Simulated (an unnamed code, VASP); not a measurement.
**Na3P6N11 (P2_13) in two plane-wave programs**

Aim: how closely do two programs agree when they are given the same cell, functional and k mesh? Of the first pair: The structure shown is the start of the unnamed-code relaxation below; VASP solves that cell, so the two are compared at the walk's first step.

Method: plane waves, with VASP 6.6.1 beside it; PBE, in the unnamed code.

## (1) The starting structure

The cell holds 80 atoms: 12 Na, 24 P and 44 N. Its edges and angles: a = 10.112 Å, b = 10.112 Å, c = 10.112 Å, α = 90.0°, β = 90.0°, γ = 90.0°. It derives from Na3P6N11 (P2_13), repeated 1×1×1. As first built, before any earlier steps moved the atoms or strained the cell (in the runner's words): Na3P6N11, space group P2_13, measured structure (Crystallography Open Database), 1 x 1 x 1 conventional cells; every coordinate displaced by a Gaussian of 0.02 A.

Coordinates:

```
Na P N
1.0
    10.11200    0.00000    0.00000
     0.00000   10.11200    0.00000
     0.00000    0.00000   10.11200
Na P N
12 24 44
Direct
  0.50674 0.50230 0.50374
  0.99520 0.49863 0.00297
  0.49811 0.99962 0.99521
  0.00493 0.99460 0.49351
  0.21458 0.21660 0.21178
  0.28680 0.78303 0.71769
  0.78769 0.71906 0.28648
  0.71395 0.28880 0.79032
  0.86512 0.86678 0.86549
  0.63753 0.13198 0.36634
  0.13476 0.36436 0.63332
  0.36603 0.63354 0.13359
  0.32441 0.06431 0.51192
  0.17190 0.93564 0.00987
  0.67423 0.55957 0.98798
  0.82418 0.44070 0.48959
  0.50934 0.32435 0.06150
  0.01160 0.17692 0.93687
  0.99043 0.67396 0.55916
  0.48992 0.82568 0.43765
  0.06333 0.50705 0.32830
  0.94097 0.00590 0.17499
  0.56289 0.98863 0.67602
  0.44275 0.49177 0.82691
  0.18825 0.07642 0.76955
  0.31259 0.92692 0.27067
  0.81448 0.56948 0.72798
  0.68694 0.42748 0.22848
  0.77012 0.18691 0.07246
  0.26755 0.31515 0.92898
  0.73071 0.81086 0.57252
  0.22797 0.68879 0.42566
  0.07118 0.77120 0.19267
  0.92471 0.26849 0.31460
  0.57008 0.72990 0.81656
  0.42958 0.22783 0.68492
  0.03480 0.03640 0.03685
  0.46465 0.96459 0.53407
  0.96924 0.53527 0.46737
  0.53596 0.46559 0.96637
  0.03780 0.11242 0.78943
  0.46229 0.88364 0.28549
  0.96201 0.61126 0.71555
  0.53706 0.38946 0.21393
  0.78706 0.03803 0.11269
  0.28484 0.46131 0.88929
  0.71569 0.96443 0.60936
  0.21431 0.53367 0.38725
  0.11082 0.78304 0.04016
  0.89039 0.28224 0.46035
  0.61443 0.71540 0.96255
  0.38974 0.21773 0.53389
  0.27445 0.03991 0.36745
  0.23017 0.96033 0.86849
  0.72450 0.53647 0.13153
  0.77276 0.46425 0.63507
  0.36724 0.27339 0.04090
  0.86625 0.22611 0.96204
  0.13574 0.72631 0.53667
  0.63187 0.77593 0.45795
  0.03687 0.36765 0.27347
  0.96195 0.86871 0.22729
  0.53946 0.13537 0.72712
  0.46063 0.63252 0.77317
  0.70743 0.70456 0.70673
  0.79853 0.29737 0.20381
  0.29777 0.20403 0.79080
  0.20693 0.79798 0.29606
  0.20196 0.03253 0.62214
  0.29442 0.96669 0.12061
  0.79905 0.53007 0.88068
  0.70098 0.46763 0.38248
  0.62465 0.19778 0.03465
  0.12417 0.29638 0.96538
  0.87836 0.79422 0.53433
  0.37719 0.70072 0.46774
  0.03509 0.62126 0.20183
  0.96673 0.12093 0.29705
  0.53403 0.88386 0.79536
  0.46773 0.38042 0.70476
```

## (2) the unnamed code: relaxation, PBE

The unnamed code runs on its default PAW (the set named soft_2) files.

The two programs are compared at the cell with which this relaxation starts, whose forces are those of its first step.

The input, input.yaml:

```yaml
crystal:
  lattice:
    - [10.112, 0.0, 0.0]
    - [0.0, 10.112, 0.0]
    - [0.0, 0.0, 10.112]
  atoms:
    - { symbol: Na, position: [0.50674, 0.5023, 0.50374] }
    - { symbol: Na, position: [0.9952, 0.49863, 0.00297] }
    - { symbol: Na, position: [0.49811, 0.99962, 0.99521] }
    - { symbol: Na, position: [0.00493, 0.9946, 0.49351] }
    - { symbol: Na, position: [0.21458, 0.2166, 0.21178] }
    - { symbol: Na, position: [0.2868, 0.78303, 0.71769] }
    - { symbol: Na, position: [0.78769, 0.71906, 0.28648] }
    - { symbol: Na, position: [0.71395, 0.2888, 0.79032] }
    - { symbol: Na, position: [0.86512, 0.86678, 0.86549] }
    - { symbol: Na, position: [0.63753, 0.13198, 0.36634] }
    - { symbol: Na, position: [0.13476, 0.36436, 0.63332] }
    - { symbol: Na, position: [0.36603, 0.63354, 0.13359] }
    - { symbol: P, position: [0.32441, 0.06431, 0.51192] }
    - { symbol: P, position: [0.1719, 0.93564, 0.00987] }
    - { symbol: P, position: [0.67423, 0.55957, 0.98798] }
    - { symbol: P, position: [0.82418, 0.4407, 0.48959] }
    - { symbol: P, position: [0.50934, 0.32435, 0.0615] }
    - { symbol: P, position: [0.0116, 0.17692, 0.93687] }
    - { symbol: P, position: [0.99043, 0.67396, 0.55916] }
    - { symbol: P, position: [0.48992, 0.82568, 0.43765] }
    - { symbol: P, position: [0.06333, 0.50705, 0.3283] }
    - { symbol: P, position: [0.94097, 0.0059, 0.17499] }
    - { symbol: P, position: [0.56289, 0.98863, 0.67602] }
    - { symbol: P, position: [0.44275, 0.49177, 0.82691] }
    - { symbol: P, position: [0.18825, 0.07642, 0.76955] }
    - { symbol: P, position: [0.31259, 0.92692, 0.27067] }
    - { symbol: P, position: [0.81448, 0.56948, 0.72798] }
    - { symbol: P, position: [0.68694, 0.42748, 0.22848] }
    - { symbol: P, position: [0.77012, 0.18691, 0.07246] }
    - { symbol: P, position: [0.26755, 0.31515, 0.92898] }
    - { symbol: P, position: [0.73071, 0.81086, 0.57252] }
    - { symbol: P, position: [0.22797, 0.68879, 0.42566] }
    - { symbol: P, position: [0.07118, 0.7712, 0.19267] }
    - { symbol: P, position: [0.92471, 0.26849, 0.3146] }
    - { symbol: P, position: [0.57008, 0.7299, 0.81656] }
    - { symbol: P, position: [0.42958, 0.22783, 0.68492] }
    - { symbol: "N", position: [0.0348, 0.0364, 0.03685] }
    - { symbol: "N", position: [0.46465, 0.96459, 0.53407] }
    - { symbol: "N", position: [0.96924, 0.53527, 0.46737] }
    - { symbol: "N", position: [0.53596, 0.46559, 0.96637] }
    - { symbol: "N", position: [0.0378, 0.11242, 0.78943] }
    - { symbol: "N", position: [0.46229, 0.88364, 0.28549] }
    - { symbol: "N", position: [0.96201, 0.61126, 0.71555] }
    - { symbol: "N", position: [0.53706, 0.38946, 0.21393] }
    - { symbol: "N", position: [0.78706, 0.03803, 0.11269] }
    - { symbol: "N", position: [0.28484, 0.46131, 0.88929] }
    - { symbol: "N", position: [0.71569, 0.96443, 0.60936] }
    - { symbol: "N", position: [0.21431, 0.53367, 0.38725] }
    - { symbol: "N", position: [0.11082, 0.78304, 0.04016] }
    - { symbol: "N", position: [0.89039, 0.28224, 0.46035] }
    - { symbol: "N", position: [0.61443, 0.7154, 0.96255] }
    - { symbol: "N", position: [0.38974, 0.21773, 0.53389] }
    - { symbol: "N", position: [0.27445, 0.03991, 0.36745] }
    - { symbol: "N", position: [0.23017, 0.96033, 0.86849] }
    - { symbol: "N", position: [0.7245, 0.53647, 0.13153] }
    - { symbol: "N", position: [0.77276, 0.46425, 0.63507] }
    - { symbol: "N", position: [0.36724, 0.27339, 0.0409] }
    - { symbol: "N", position: [0.86625, 0.22611, 0.96204] }
    - { symbol: "N", position: [0.13574, 0.72631, 0.53667] }
    - { symbol: "N", position: [0.63187, 0.77593, 0.45795] }
    - { symbol: "N", position: [0.03687, 0.36765, 0.27347] }
    - { symbol: "N", position: [0.96195, 0.86871, 0.22729] }
    - { symbol: "N", position: [0.53946, 0.13537, 0.72712] }
    - { symbol: "N", position: [0.46063, 0.63252, 0.77317] }
    - { symbol: "N", position: [0.70743, 0.70456, 0.70673] }
    - { symbol: "N", position: [0.79853, 0.29737, 0.20381] }
    - { symbol: "N", position: [0.29777, 0.20403, 0.7908] }
    - { symbol: "N", position: [0.20693, 0.79798, 0.29606] }
    - { symbol: "N", position: [0.20196, 0.03253, 0.62214] }
    - { symbol: "N", position: [0.29442, 0.96669, 0.12061] }
    - { symbol: "N", position: [0.79905, 0.53007, 0.88068] }
    - { symbol: "N", position: [0.70098, 0.46763, 0.38248] }
    - { symbol: "N", position: [0.62465, 0.19778, 0.03465] }
    - { symbol: "N", position: [0.12417, 0.29638, 0.96538] }
    - { symbol: "N", position: [0.87836, 0.79422, 0.53433] }
    - { symbol: "N", position: [0.37719, 0.70072, 0.46774] }
    - { symbol: "N", position: [0.03509, 0.62126, 0.20183] }
    - { symbol: "N", position: [0.96673, 0.12093, 0.29705] }
    - { symbol: "N", position: [0.53403, 0.88386, 0.79536] }
    - { symbol: "N", position: [0.46773, 0.38042, 0.70476] }
kpoints:
  mp_grid: { grid: [1, 1, 1] }
hamiltonian:
  xc: pbe
scf:
  occupations: { method: gaussian, width: 0.025 }
output:
  forces: true
relax:
  f_tol: 0.05
  max_steps: 150
  cell: {}
```

Command:

```
dft run input.yaml --threads 4 --pin off --max-ram 8192MiB --backend cpu --events-out ev --progress --plain --runs-dir out
```

Numbers of over 12 decimals in the logs are rounded to 6 here.

Output:

```text
Engine: dft, x86_64-unknown-linux-gnu
Pseudopotentials: kind: paw
Pseudopotential: Na, paw, valence charge 9, recommended cutoff 420 eV (normal), Na.paw
Pseudopotential: P, paw, valence charge 5, recommended cutoff 420 eV (normal), P.paw
Pseudopotential: N, paw, valence charge 5, recommended cutoff 420 eV (normal), N.paw
Functional definition: PBE
  parameter kappa = 0.804
  parameter beta = 0.066725
  exchange = pbe_x(kappa = kappa, mu = beta*pi^2/3)
  correlation = pbe_c(beta = beta)
Crystal: 80 atoms, lattice volume = 1033.978 Å³
Basis set: ecut = 420 eV, 20197 PW (Γ), exchange–correlation on 144×144×144 points (8 copies of the dense FFT grid, shifted against one another)
Bands: 304, of which v1, the nominal top of the filled ones, is band 224 counted from 1 (223 counted from 0)
Symmetry: 1 space group operations
Space group: P1 (ITA 1), of the structure as read, at distance tolerance 1.0e-4 Å
k-points: 1
Non-local potential: Na, projectors of the file, l = 0: 3, l = 1: 2, l = 2: 1
Non-local potential: P, projectors of the file, l = 0: 2, l = 1: 2, l = 2: 2
Non-local potential: N, projectors of the file, l = 0: 2, l = 1: 2, l = 2: 1
PAW form: soft (Blöchl's): semilocal exchange-correlation on the pseudo side does not see the compensation charge
PAW one-centre angular grid: Na, 110 points (default); XC on 64 Gauss nodes
PAW one-centre angular grid: P, 110 points (default); XC on 64 Gauss nodes
PAW one-centre angular grid: N, 110 points (default); XC on 64 Gauss nodes
Initial density: superposition of atomic densities (neutral atoms: chi_scale 0, normalization atom), corrected by the library's trained network
Initial wavefunctions: pseudopotential atomic-orbital guess
Functional: x = pbe(κ = 0.804, μ = 0.219515), c = pbe(β = 0.066725)
SCF iter   1: F=—  HF=-52903.118038 eV  |F-HF|=—  |Δ(HF+E_count)|=         —  Δρ=4.69e-3  dr2=4.91e-1  ethr=1.77e-3  ⟨swp⟩=8.0  Hψ=1525  notcnv=0  defer=62
preconditioner: auto → Resta (q_TF=auto, 2.373 Å⁻¹)  ε∞=3.0  [insulator: Δε(μ)=3.612 eV  Ē_g=16.823 eV  σ=0.025 eV  W_gap=1.00  n_scr=250 (ndim 8)  ℏωp=23.8 eV  f_vac=0.145  D(μ)=0.00/eV (n_scr^D=0)  ε∞_Penn≈3.0]
SCF iter   2: F=—  HF=-52903.028446 eV  |F-HF|=—  |Δ(HF+E_count)|=   8.96e-2  Δρ=2.39e-3  dr2=6.97e-2  ethr=1.10e-4  ⟨swp⟩=3.0  Hψ=448  notcnv=0  defer=73
SCF iter   3: F=—  HF=-52903.021101 eV  |F-HF|=—  |Δ(HF+E_count)|=   7.34e-3  Δρ=1.02e-3  dr2=1.88e-2  ethr=1.56e-5  ⟨swp⟩=2.0  Hψ=391  notcnv=0  defer=73
SCF iter   4: F=—  HF=-52903.020078 eV  |F-HF|=—  |Δ(HF+E_count)|=   1.02e-3  Δρ=3.48e-4  dr2=2.12e-3  ethr=4.19e-6  ⟨swp⟩=3.0  Hψ=348  notcnv=0  defer=73
SCF iter   5: F=—  HF=-52903.020643 eV  |F-HF|=—  |Δ(HF+E_count)|=   5.65e-4  Δρ=1.52e-4  dr2=2.83e-4  ethr=4.73e-7  ⟨swp⟩=2.0  Hψ=420  notcnv=0  defer=73
SCF iter   6: F=—  HF=-52903.020693 eV  |F-HF|=—  |Δ(HF+E_count)|=   4.93e-5  Δρ=6.59e-5  dr2=4.85e-5  ethr=6.31e-8  ⟨swp⟩=3.0  Hψ=606  notcnv=0  defer=73
SCF iter   7: F=—  HF=-52903.021736 eV  |F-HF|=—  |Δ(HF+E_count)|=   1.04e-3  Δρ=2.06e-5  dr2=4.80e-6  ethr=1.08e-8  ⟨swp⟩=2.0  Hψ=462  notcnv=0  defer=73
SCF iter   8: F=—  HF=-52903.021739 eV  |F-HF|=—  |Δ(HF+E_count)|=   2.47e-6  Δρ=6.62e-6  dr2=5.45e-7  ethr=1.07e-9  ⟨swp⟩=3.0  Hψ=444  notcnv=0  defer=73
SCF iter   9: F=—  HF=-52903.021739 eV  |F-HF|=—  |Δ(HF+E_count)|=   4.58e-7  Δρ=3.74e-6  dr2=1.62e-7  ethr=2.23e-11  ⟨swp⟩=6.0  Hψ=1053  notcnv=0
SCF iter  10: F=-52903.021739 eV  HF=-52903.021739 eV  |F-HF|=2.74e-9  |Δ(HF+E_count)|=   1.30e-8  Δρ=1.25e-6  dr2=1.87e-8  ethr=2.23e-11  ⟨swp⟩=5.0  Hψ=865  notcnv=0
SCF 1 converged in 10 iterations: F = -52903.021739 eV  dr2 = 1.87e-8
  greatest PAW one-centre occupation: 0.999 electrons in one spin orbital (limit 2), on the Na atom at site 0 (counted from 0), in its partial waves of l = 0
relax step   1: F+E_penalty+E_count = -52903.02173942 eV  Δ(F+E_penalty+E_count) = +0.000e0 eV  max|allowed force component| = 7.061e0 eV/Å  Δτ_max = 0.0000 Å  P = +6.370 GPa  Ω = 1033.978 Å³  (10 SCF iters, dr2 threshold 1.00e-7 eV, accepted)
Crystal: 80 atoms, lattice volume = 1045.034 Å³
Basis set: ecut = 420 eV, 20341 PW (Γ), exchange–correlation on 144×144×144 points (8 copies of the dense FFT grid, shifted against one another)
Initial density: handed on by an earlier stage of this run
Initial wavefunctions: those handed on with the density
iter 1 solved again at ethr=2.84e-4 eV; its pass at ethr=3.10e-3 eV (dr2=1.27e0 eV) is discarded
SCF iter   1: F=—  HF=-52908.996313 eV  |F-HF|=—  |Δ(HF+E_count)|=         —  Δρ=1.15e-2  dr2=1.28e0  ethr=2.84e-4  ⟨swp⟩=6.0  Hψ=1607  notcnv=0
preconditioner: auto → Resta (q_TF=auto, 2.369 Å⁻¹)  ε∞=3.0  [insulator: Δε(μ)=3.654 eV  Ē_g=16.777 eV  σ=0.025 eV  W_gap=1.00  n_scr=250 (ndim 8)  ℏωp=23.7 eV  f_vac=0.142  D(μ)=0.00/eV (n_scr^D=0)  ε∞_Penn≈3.0]
[...]
atom  51  N      0.00180293    -0.00005254     0.00096183
  atom  52  N     -0.00075349     0.00247084     0.00013246
  atom  53  N     -0.00066891     0.00231139     0.00060212
  atom  54  N      0.00097983    -0.00045470    -0.00028993
  atom  55  N      0.00194359    -0.00092501     0.00097228
  atom  56  N     -0.00061379    -0.00014089    -0.00165310
  atom  57  N      0.00040252    -0.00068755     0.00151131
  atom  58  N      0.00181452    -0.00063859     0.00045452
  atom  59  N      0.00077527     0.00077676     0.00110808
  atom  60  N     -0.00005918    -0.00152336    -0.00085748
  atom  61  N      0.00129252    -0.00037868    -0.00184676
  atom  62  N     -0.00186315     0.00147132     0.00093420
  atom  63  N     -0.00054678    -0.00285230     0.00031785
  atom  64  N      0.00113638    -0.00018517    -0.00217466
  atom  65  N      0.00052575    -0.00086553     0.00200314
  atom  66  N     -0.00066281    -0.00085215    -0.00080678
  atom  67  N      0.00200871    -0.00045623    -0.00109643
  atom  68  N     -0.00005938    -0.00117243     0.00071212
  atom  69  N     -0.00075125    -0.00163590    -0.00373134
  atom  70  N      0.00206790     0.00082738     0.00076773
  atom  71  N      0.00170222     0.00334463     0.00172738
  atom  72  N     -0.00147342     0.00182864    -0.00100466
  atom  73  N     -0.00040105    -0.00215786     0.00399422
  atom  74  N      0.00042897    -0.00008555     0.00198308
  atom  75  N      0.00094441     0.00112940    -0.00126339
  atom  76  N      0.00123084    -0.00276979     0.00005683
  atom  77  N      0.00056918    -0.00066810    -0.00104720
  atom  78  N      0.00100963    -0.00077926     0.00009592
  atom  79  N     -0.00103306    -0.00163446    -0.00111547
  atom  80  N     -0.00312539     0.00107255    -0.00133778
  max |Σ_I F_I| component: 6.78e-6 eV/Å
--- Stress (GPa, compression-positive) ---
        0.009196      -0.000613       0.000790
       -0.000613       0.005583       0.001010
        0.000790       0.001010       0.008473
  P = ⅓ Tr σ = 0.0078 GPa (0.078 kbar)
--- Relaxed structure (24 steps of the walk, 21 accepted, 2 SCFs on fresh bases) ---
  F+E_penalty+E_count = -52911.91680686 eV   max|allowed force component| = 5.016e-3 eV/Å   (the final SCF, on the basis selected at the relaxed cell)
  cell:  # Å, volume = 1065.7166 Å³
    - [10.191723, -0.0079935, -0.011415]
    - [-0.0079935, 10.223412, 0.00380193]
    - [-0.011415, 0.00380193, 10.228199]
  atoms:
    - { symbol: Na, position: [0.542968, 0.540486, 0.540175] }
    - { symbol: Na, position: [0.964888, 0.463319, 0.035447] }
    - { symbol: Na, position: [0.464277, 1.030450, 0.963896] }
    - { symbol: Na, position: [0.028689, 0.974075, 0.471543] }
    - { symbol: Na, position: [0.208963, 0.213129, 0.214909] }
    - { symbol: Na, position: [0.282146, 0.785374, 0.724595] }
    - { symbol: Na, position: [0.778235, 0.720175, 0.283337] }
    - { symbol: Na, position: [0.792009, 0.209081, 0.707432] }
    - { symbol: Na, position: [0.913125, 0.795868, 0.898807] }
    - { symbol: Na, position: [0.604291, 0.083685, 0.297549] }
    - { symbol: Na, position: [0.208638, 0.401517, 0.584423] }
    - { symbol: Na, position: [0.362168, 0.558487, 0.173797] }
    - { symbol: P, position: [0.321365, 0.063403, 0.519452] }
    - { symbol: P, position: [0.170752, 0.942025, 0.018780] }
    - { symbol: P, position: [0.675744, 0.564053, 0.983135] }
    - { symbol: P, position: [0.824826, 0.441322, 0.485743] }
    - { symbol: P, position: [0.515205, 0.327101, 0.062442] }
    - { symbol: P, position: [0.012031, 0.176933, 0.939604] }
    - { symbol: P, position: [0.983525, 0.679191, 0.563438] }
    - { symbol: P, position: [0.483480, 0.830456, 0.440121] }
    - { symbol: P, position: [0.058661, 0.519596, 0.327522] }
    - { symbol: P, position: [0.936156, 0.019538, 0.178362] }
    - { symbol: P, position: [0.561205, 0.987435, 0.676353] }
    - { symbol: P, position: [0.436905, 0.485783, 0.825313] }
    - { symbol: P, position: [0.183965, 0.078850, 0.768440] }
    - { symbol: P, position: [0.309753, 0.927724, 0.268290] }
    - { symbol: P, position: [0.812480, 0.577244, 0.734460] }
    - { symbol: P, position: [0.687753, 0.428860, 0.234500] }
    - { symbol: P, position: [0.763342, 0.189229, 0.076512] }
    - { symbol: P, position: [0.263370, 0.315281, 0.926104] }
    - { symbol: P, position: [0.734591, 0.817472, 0.578032] }
    - { symbol: P, position: [0.233639, 0.692027, 0.425521] }
    - { symbol: P, position: [0.073318, 0.769699, 0.190472] }
    - { symbol: P, position: [0.921392, 0.268824, 0.315233] }
    - { symbol: P, position: [0.574940, 0.736343, 0.813148] }
    - { symbol: P, position: [0.424028, 0.235857, 0.689461] }
    - { symbol: N, position: [0.034810, 0.041970, 0.041665] }
    - { symbol: N, position: [0.458768, 0.964527, 0.541128] }
    - { symbol: N, position: [0.961682, 0.542315, 0.464126] }
    - { symbol: N, position: [0.542373, 0.458977, 0.957477] }
    - { symbol: N, position: [0.033698, 0.127885, 0.790101] }
    - { symbol: N, position: [0.461497, 0.883440, 0.291160] }
    - { symbol: N, position: [0.961434, 0.631192, 0.712871] }
    - { symbol: N, position: [0.536057, 0.383280, 0.210843] }
    - { symbol: N, position: [0.785488, 0.041285, 0.131547] }
    - { symbol: N, position: [0.287371, 0.464637, 0.877458] }
    - { symbol: N, position: [0.711682, 0.966891, 0.627601] }
    - { symbol: N, position: [0.211115, 0.540949, 0.375991] }
    - { symbol: N, position: [0.118179, 0.792756, 0.039711] }
    - { symbol: N, position: [0.872810, 0.291294, 0.464786] }
    - { symbol: N, position: [0.625183, 0.713169, 0.961764] }
    - { symbol: N, position: [0.368730, 0.213494, 0.541425] }
    - { symbol: N, position: [0.267233, 0.038111, 0.374335] }
    - { symbol: N, position: [0.222967, 0.965564, 0.873730] }
    - { symbol: N, position: [0.729012, 0.539784, 0.128680] }
    - { symbol: N, position: [0.771962, 0.463843, 0.631154] }
    - { symbol: N, position: [0.366703, 0.279399, 0.042747] }
    - { symbol: N, position: [0.865497, 0.229056, 0.962087] }
    - { symbol: N, position: [0.130419, 0.730239, 0.539249] }
    - { symbol: N, position: [0.629658, 0.779508, 0.463474] }
[...]
- { symbol: N, position: [0.612880, 0.205284, 0.035216] }
    - { symbol: N, position: [0.118203, 0.288879, 0.980240] }
    - { symbol: N, position: [0.879595, 0.792645, 0.523105] }
    - { symbol: N, position: [0.380788, 0.713465, 0.475112] }
    - { symbol: N, position: [0.021026, 0.623966, 0.213936] }
    - { symbol: N, position: [0.977028, 0.124760, 0.290530] }
    - { symbol: N, position: [0.520300, 0.881039, 0.787295] }
    - { symbol: N, position: [0.465997, 0.385536, 0.705293] }
```

Run time: 2.4 min. Hardware: 4 threads of AMD EPYC 9R14 (Zen 4), shared host; peak memory 1.4 GiB.

In the SCF lines HF is the Harris–Foulkes energy and dr2 the Hartree energy of the density residual, in eV; the loop may stop once dr2 is under the threshold and the program's other checks hold. Hψ counts applications of the Hamiltonian.

(Continued in part 2 of 2.)

[Lines on the potential files, build, host, timing and source positions are cut from VASP's logs without a mark.]

[Logs are printed without paths, hosts, clocks, repeated set-up lines and the standing remarks that a program may print on its own settings, such as how far it seeks lower states.]

[Hosts, paths, dates, database ids (printed as entryN), source tags and the programs' standing remarks are cut or masked in the printed files.]

[VASP runs that did not converge can be left out without a line of their own.]
